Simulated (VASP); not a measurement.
# DyCu2S2 (P-3m1) in VASP: reference runs

How does DyCu2S2 come out in PBE? The cell is run as given.

Program: VASP 6.6.1. These are calculated values, not measurements. Logs are shortened: lines on timing, memory, paths and dates and some standing lists are left out, and cuts for length are marked.

## Step 1: Starting point

Symmetry: P-3m1, No. 164, trigonal system. Conventional cell: a = 3.945 Å, b = 3.945 Å, c = 6.356 Å, α = 90.00°, β = 90.00°, γ = 120.00°. Around Dy (site symmetry -3m) lie 6 S at 2.84 Å and 6 Cu at 3.14 Å. Around Cu (site symmetry 3m) lie 4 S at 2.33 to 2.51 Å. S (site symmetry 3m) is surrounded by 4 Cu at 2.33 to 2.51 Å.

The cell comes from a database or a generator and needn't be the stable form of this composition.

## Step 2: Single point, PBE, collinear spin, ferromagnetic start

Contents of INCAR:

```
  PREC = Accurate
  ENCUT = 520
  EDIFF = 1E-7
  ISMEAR = -1
  SIGMA = 0.05
  LREAL = False
  LASPH = True
  NELM = 100
  ALGO = Normal
  ISIF = 2
  LWAVE = False
  LCHARG = True
  ISPIN = 2
  MAGMOM = 5 0.6 0.6 0 0
  LORBIT = 11
  LMAXMIX = 6
  GGA = PE
  LELF = True
  LVHAR = True
  NBANDS = 39
```

Contents of KPOINTS:

```
regular mesh
0
Gamma
  8 8 4
```

Contents of POSCAR:

```
DyCu2S2
1.0
    3.9453152362      0.0000000000      0.0000000000
   -1.9726576181      3.4167432205      0.0000000000
    0.0000000000      0.0000000000      6.3560330000
Dy Cu S
1 2 2
Direct
    0.0000000000      0.0000000000      0.0000000000
    0.3333333333      0.6666666667      0.3394540000
    0.6666666667      0.3333333333      0.6605460000
    0.3333333333      0.6666666667      0.7339570000
    0.6666666667      0.3333333333      0.2660430000
```

Potentials or basis: VASP PAW PBE potentials, release 64 (Dy, Cu, S).

On the command line:

```bash
> cat potpaw_PBE.64/Dy/POTCAR potpaw_PBE.64/Cu/POTCAR potpaw_PBE.64/S/POTCAR > POTCAR
> mpirun -np 1 vasp_std > vasp.out
```

OUTCAR:

```text
PREC = Accurate
   ENCUT = 520
   EDIFF = 1E-7
   ISMEAR = -1
   LREAL = False
   LASPH = True
   NELM = 100
   ISIF = 2
   ISPIN = 2
   LORBIT = 11
   GGA = PE

 ion  position               nearest neighbor table
   1  0.000  0.000  0.000-   4 2.84   5 2.84   5 2.84   4 2.84   5 2.84   4 2.84   2 3.14   3 3.14
                             2 3.14   3 3.14   3 3.14   2 3.14
   2  0.333  0.667  0.339-   5 2.33   5 2.33   5 2.33   4 2.51   1 3.14   1 3.14   1 3.14
   3  0.667  0.333  0.661-   4 2.33   4 2.33   4 2.33   5 2.51   1 3.14   1 3.14   1 3.14
   4  0.333  0.667  0.734-   3 2.33   3 2.33   3 2.33   2 2.51   1 2.84   1 2.84   1 2.84
   5  0.667  0.333  0.266-   2 2.33   2 2.33   2 2.33   3 2.51   1 2.84   1 2.84   1 2.84

  LATTYP: Found a hexagonal cell.
 ALAT       =     3.9453152362
 C/A-ratio  =     1.6110329896

  Lattice vectors:

 A1 = (   3.9453152362,   0.0000000000,   0.0000000000)
 A2 = (  -1.9726576181,   3.4167432205,   0.0000000000)
 A3 = (   0.0000000000,   0.0000000000,   6.3560330000)

Analysis of symmetry for initial positions (statically):
=====================================================================
 Subroutine PRICEL returns:
 Original cell was already a primitive cell.

 Routine SETGRP: Setting up the symmetry group for a
 hexagonal supercell.

 Subroutine GETGRP returns: Found 12 space group operations
 (whereof 12 operations were pure point group operations)
 out of a pool of 24 trial point group operations.

The static configuration has the point symmetry D_3d.

Analysis of symmetry for dynamics (positions and initial velocities):
=====================================================================
 Subroutine PRICEL returns:
 Original cell was already a primitive cell.

 Routine SETGRP: Setting up the symmetry group for a
 hexagonal supercell.

 Subroutine GETGRP returns: Found 12 space group operations
 (whereof 12 operations were pure point group operations)
 out of a pool of 24 trial point group operations.

The dynamic configuration has the point symmetry D_3d.

Analysis of structural, dynamic, and magnetic symmetry:
=====================================================================
 Subroutine PRICEL returns:
 Original cell was already a primitive cell.

 Routine SETGRP: Setting up the symmetry group for a
 hexagonal supercell.

 Subroutine GETGRP returns: Found 12 space group operations
 (whereof 12 operations were pure point group operations)
 out of a pool of 24 trial point group operations.

The overall configuration has the point symmetry D_3d.

 Subroutine INISYM returns: Found 12 space group operations
 (whereof 12 operations are pure point group operations),
 and found     1 'primitive' translations

----------------------------------------------------------------------------------------

                                     Primitive cell

  volume of cell :      85.6801

  direct lattice vectors                    reciprocal lattice vectors
     3.945315236  0.000000000  0.000000000     0.253465171  0.146338185  0.000000000
    -1.972657618  3.416743220  0.000000000     0.000000000  0.292676369  0.000000000
     0.000000000  0.000000000  6.356033000     0.000000000  0.000000000  0.157330838

  length of vectors
     3.945315236  3.945315236  6.356033000     0.292676369  0.292676369  0.157330838

  position of ions in fractional coordinates (direct lattice)
     0.000000000  0.000000000  0.000000000
     0.333333333  0.666666667  0.339454000
     0.666666667  0.333333333  0.660546000
     0.333333333  0.666666667  0.733957000
     0.666666667  0.333333333  0.266043000

  ion indices of the primitive-cell ions
   primitive index   ion index
                 1           1
                 2           2
                 3           3
                 4           4
                 5           5

----------------------------------------------------------------------------------------

 KPOINTS: regular mesh

Automatic generation of k-mesh.
 Grid dimensions read from file:
 generate k-points for:    8    8    4

 Generating k-lattice:

  Cartesian coordinates                     Fractional coordinates (reciprocal lattice)
     0.031683146  0.018292273  0.000000000     0.125000000  0.000000000  0.000000000
     0.000000000  0.036584546  0.000000000     0.000000000  0.125000000  0.000000000
     0.000000000  0.000000000  0.039332710     0.000000000  0.000000000  0.250000000

  Length of vectors
     0.036584546  0.036584546  0.039332710

  Shift w.r.t. Gamma in fractional coordinates (k-lattice)
     0.000000000  0.000000000  0.000000000

 Subroutine IBZKPT returns following result:
 ===========================================

 Found     35 irreducible k-points:

 Following reciprocal coordinates:
            Coordinates               Weight
  0.000000  0.000000  0.000000      1.000000
  0.125000  0.000000  0.000000      6.000000
  0.250000  0.000000  0.000000      6.000000
  0.375000 -0.000000  0.000000      6.000000
  0.500000  0.000000  0.000000      3.000000
  0.125000  0.125000  0.000000      6.000000
[... 16 lines left out ...]
 -0.125000  0.500000  0.250000     12.000000
  0.250000  0.250000  0.250000     12.000000
 [... further k-points ...]
   k-points           NKPTS =     35   k-points in BZ     NKDIM =     35   number of bands    NBANDS=     39
   number of dos      NEDOS =    301   number of ions     NIONS =      5
   total plane-waves  NPLWV =  43200
   dimension x,y,z NGX =    30 NGY =   30 NGZ =   48
   dimension x,y,z NGXF=    60 NGYF=   60 NGZF=   96
   ions per type =               1   2   2
   NGX,Y,Z   is equivalent  to a cutoff of  12.64, 12.64, 12.55 a.u.
   NGXF,Y,Z  is equivalent  to a cutoff of  25.28, 25.28, 25.11 a.u.
 SYSTEM =  unknown system
   PREC   = accura    normal or accurate (medium, high low for compatibility)
   ISTART =      0    job   : 0-new  1-cont  2-samecut
   ICHARG =      2    charge: 1-file 2-atom 10-const
   ISPIN  =      2    spin polarized calculation?
   LNONCOLLINEAR =      F non collinear calculations
   LSORBIT =      F    spin-orbit coupling
   LASPH  =      T    aspherical Exc in radial PAW
   ENCUT  =  520.0 eV  38.22 Ry    6.18 a.u.   7.34  7.34 11.82*2*pi/ulx,y,z
   NELM   =    100;   NELMIN=  2; NELMDL= -5     # of ELM steps
   EDIFF  = 0.1E-06   stopping-criterion for ELM
   LREAL  =      F    real-space projection
   EDIFFG = 0.1E-05   stopping-criterion for IOM
   NSW    =      0    number of steps for IOM
   IBRION =     -1    ionic relax: 0-MD 1-quasi-New 2-CG
   NFREE  =      0    steps in history (QN), initial steepest desc. (CG)
   ISIF   =      2    stress and relaxation
   ISYM   =      2    0-nonsym 1-usesym 2-fastsym
   POTIM  = 0.5000    time-step for ionic-motion
   TEBEG  =    0.0;   TEEND  =   0.0 temperature during run
   PSTRESS=    0.0 pullay stress
   NELECT =      54.0000    total number of electrons
   NUPDOWN=      -1.0000    fix difference up-down
   EMIN   =  10.00;   EMAX   =-10.00  energy-range for DOS
   EFERMI =   0.00;   METHOD = LEGACY
   ISMEAR =    -1;   SIGMA  =   0.05  broadening in eV -4-tet -1-fermi 0-gaus
   EFERMI_NEDOS =   21; number of points for ismear=-14 and -15
   IALGO  =     38    algorithm
   IMIX   =      4    mixing-type and parameters
     AMIX     =   0.40;   BMIX     =  1.00
     AMIX_MAG =   1.60;   BMIX_MAG =  1.00
  volume/ion in A,a.u.               =      17.14       115.64
  Fermi-wavevector in a.u.,A,eV,Ry     =   1.403609  2.652436 26.805070  1.970117
  Thomas-Fermi vector in A             =   2.526253
   LORBIT       =     11    0 simple, 1 ext, 2 COOP (PROOUT), +10 PAW based schemes
   GGA     = PE    functional components
   LHFCALC =     F    Hartree Fock is set to
   AEXX    =    0.0000 exact exchange contribution
   IVDW    =     0    specifies the selected vdW correction
   LEPSILON=     F    determine dielectric tensor
   LRPA    =     F    only Hartree local field effects (RPA)
 spin polarized calculation
  energy-cutoff  :      520.00
  volume of cell :       85.68
 maximum number of plane-waves:      2340
 NGX is ok and might be reduce to    30
   NGX = 15   NGY = 15   NGZ = 23

 number of electron      53.9999971 magnetization       4.3336341

 Free energy of the ion-electron system (eV)
  ---------------------------------------------------
  ext. energy  EPLUGINS =         0.00000000
  ---------------------------------------------------
  free energy    TOTEN  =       -28.18870096 eV

  energy without entropy =      -28.14804248  energy(sigma->0) =      -28.16837172

 E-fermi :   7.1188     XC(G=0): -11.0413

 val. band max:        7.1015235662   @ k =   0.0000   0.0000   0.5000
 cond. band min:       7.1277277791   @ k =   0.0000   0.0000   0.2500
 fundamental gap:      0.0262042130
 Fermi energy:         7.1188373102

 spin component 1

 k-point     1 :       0.0000    0.0000    0.0000
  band No.  band energies     occupation
      1     -40.0226      1.00000
      2     -16.1535      1.00000
      3     -15.9441      1.00000
      4     -15.9441      1.00000
      5      -8.5774      1.00000
      6      -7.4609      1.00000
[... 997 lines left out ...]
     38      12.6143      0.00000
     39      13.7540      0.00000

 [... further k-points ...]

 spin component 2

 k-point     1 :       0.0000    0.0000    0.0000
  band No.  band energies     occupation
      1     -38.0546      1.00000
      2     -14.8354      1.00000
      3     -14.5472      1.00000
      4     -14.5472      1.00000
      5      -8.5812      1.00000
      6      -7.4080      1.00000
[... 997 lines left out ...]
     38      12.9553      0.00000
     39      14.0161      0.00000

 [... further k-points ...]
[... 5 lines left out ...]
  --------------------------------------------------------------------------------------
  -------------------------------------------------------------------------------------
  Total        0.7905906      0.7905906      1.1817084      0.0000000      0.0000000      0.0000000
  in kB       14.7836627     14.7836627     22.0973757      0.0000000      0.0000000      0.0000000
  external PRESSURE =      17.2215671 kB  Pullay stress =       0.0000000 kB

 VOLUME and BASIS-vectors are now :
 -----------------------------------------------------------------------------
  energy-cutoff  :      520.00
  volume of cell :       85.68
      direct lattice vectors                 reciprocal lattice vectors
     3.945315236  0.000000000  0.000000000     0.253465171  0.146338185  0.000000000
    -1.972657618  3.416743220  0.000000000     0.000000000  0.292676369  0.000000000
     0.000000000  0.000000000  6.356033000     0.000000000  0.000000000  0.157330838

 POSITION                                       TOTAL-FORCE (eV/Angst)
 -----------------------------------------------------------------------------------
      0.00000      0.00000      0.00000        -0.000000      0.000000      0.000000
     -0.00000      2.27783      2.15758        -0.000000     -0.000000      0.194866
      1.97266      1.13891      4.19845         0.000000      0.000000     -0.194866
     -0.00000      2.27783      4.66505         0.000000      0.000000      0.049588
      1.97266      1.13891      1.69098         0.000000     -0.000000     -0.049588
 -----------------------------------------------------------------------------------
    total drift:                               -0.000000      0.000000     -0.000000

  FREE ENERGIE OF THE ION-ELECTRON SYSTEM (eV)
  ---------------------------------------------------
  free  energy   TOTEN  =       -28.1887009571 eV

  energy  without entropy=      -28.1480424810  energy(sigma->0) =      -28.16837172

 total charge

# of ion       s       p       d       f       tot
--------------------------------------------------
    1        2.064   5.870   0.482   9.451  17.868
    2        0.365   0.353   9.268   0.000   9.986
    3        0.365   0.353   9.268   0.000   9.986
    4        1.308   2.413   0.000   0.000   3.720
    5        1.308   2.413   0.000   0.000   3.720
--------------------------------------------------
tot          5.410  11.401  19.019   9.451  45.281

 magnetization (x)

# of ion       s       p       d       f       tot
--------------------------------------------------
    1        0.001  -0.060   0.018   4.366   4.324
    2       -0.005  -0.003  -0.003   0.000  -0.011
    3       -0.005  -0.003  -0.003   0.000  -0.011
    4       -0.002  -0.009   0.000   0.000  -0.011
    5       -0.002  -0.009   0.000   0.000  -0.011
--------------------------------------------------
tot         -0.012  -0.083   0.011   4.366   4.282
```

It took 14 min on 1 thread of AMD EPYC 7R43 (Zen 3), shared host; peak memory 0.33 GiB.

What came out:

```yaml
Free_energy: -28.1887 eV
Pressure: 1.7 GPa
Largest_force: 0.195 eV/Å
Band_gap_on_the_k_mesh: none (metal or under the smearing width)
Net_moment: 4.33 μB per cell
Site_moments: Dy +4.32; Cu -0.01; S -0.01 μB
Valence_electrons_inside_the_program's_atomic_spheres: Dy 17.87; Cu 9.99; S 3.72
```

Forces on the atoms (eV/Å):
```
Dy   0.000  0.000  0.000
Cu   0.000  0.000  0.195
Cu   0.000  0.000 -0.195
S    0.000  0.000  0.050
S    0.000  0.000 -0.050
```

Stress tensor (GPa, compression positive):
```
1.48 0.00 0.00
0.00 1.48 0.00
0.00 0.00 2.21
```

Caveat: the magnetic or orbital state may not be the lowest; spin-orbit coupling is left out, which moves the levels of the heavy elements; without U or exact exchange the f levels are misplaced, which can close gaps and shift moments and volumes. With open d or f shells a metallic result of PBE can be an artefact of self-interaction; +U or a hybrid may open a gap.
